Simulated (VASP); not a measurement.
A run of VASP 6.6.1 is set up as follows.

Contents of INCAR:

```
  ALGO = Fast
  EDIFF = 1E-6
  EDIFFG = -0.01
  ENCUT = 600
  GGA = PE
  IBRION = 2
  ISIF = 3
  ISMEAR = 0
  LASPH = T
  LCHARG = F
  LREAL = F
  LWAVE = F
  NELM = 60
  NSW = 100
  PREC = Accurate
  SIGMA = 0.1
```

KPOINTS

```
k-points
0
Gamma
  18 18 18
```

POSCAR

```
AlRh
1.0
    3.0021276435      0.0000000000      0.0000000000
    0.0000000000      3.0021276435      0.0000000000
    0.0000000000      0.0000000000      3.0021276435
Al Rh
1 1
Direct
    0.0000000000      0.0000000000      0.0000000000
    0.5000000000      0.5000000000      0.5000000000
```

Potentials or basis: VASP PAW PBE potentials, release 64 (Al, Rh_pv).

Launch:

```sh
$ cat potpaw_PBE.64/Al/POTCAR potpaw_PBE.64/Rh_pv/POTCAR > POTCAR
$ mpirun -np 1 vasp_std > vasp.out
```

Problem. Predict the relaxed volume.

Solution. 13.52 Å³/atom.

Problem. What does it give for the space group after relaxing (to 0.05 Å)?

Solution. Pm-3m (No. 221).

Final structure:
```
Al Rh
1.0
     3.00117    0.00000    0.00000
     0.00000    3.00117    0.00000
     0.00000    0.00000    3.00117
Al Rh
1 1
Direct
  0.00000 0.00000 0.00000
  0.50000 0.50000 0.50000
```

Run time: the PBE cell relaxation behind this (2 atoms in its input) took 51 s (wall time) on one MPI rank of Intel Xeon Platinum 8488C (Sapphire Rapids). The host was shared with other jobs, which can slow a run.
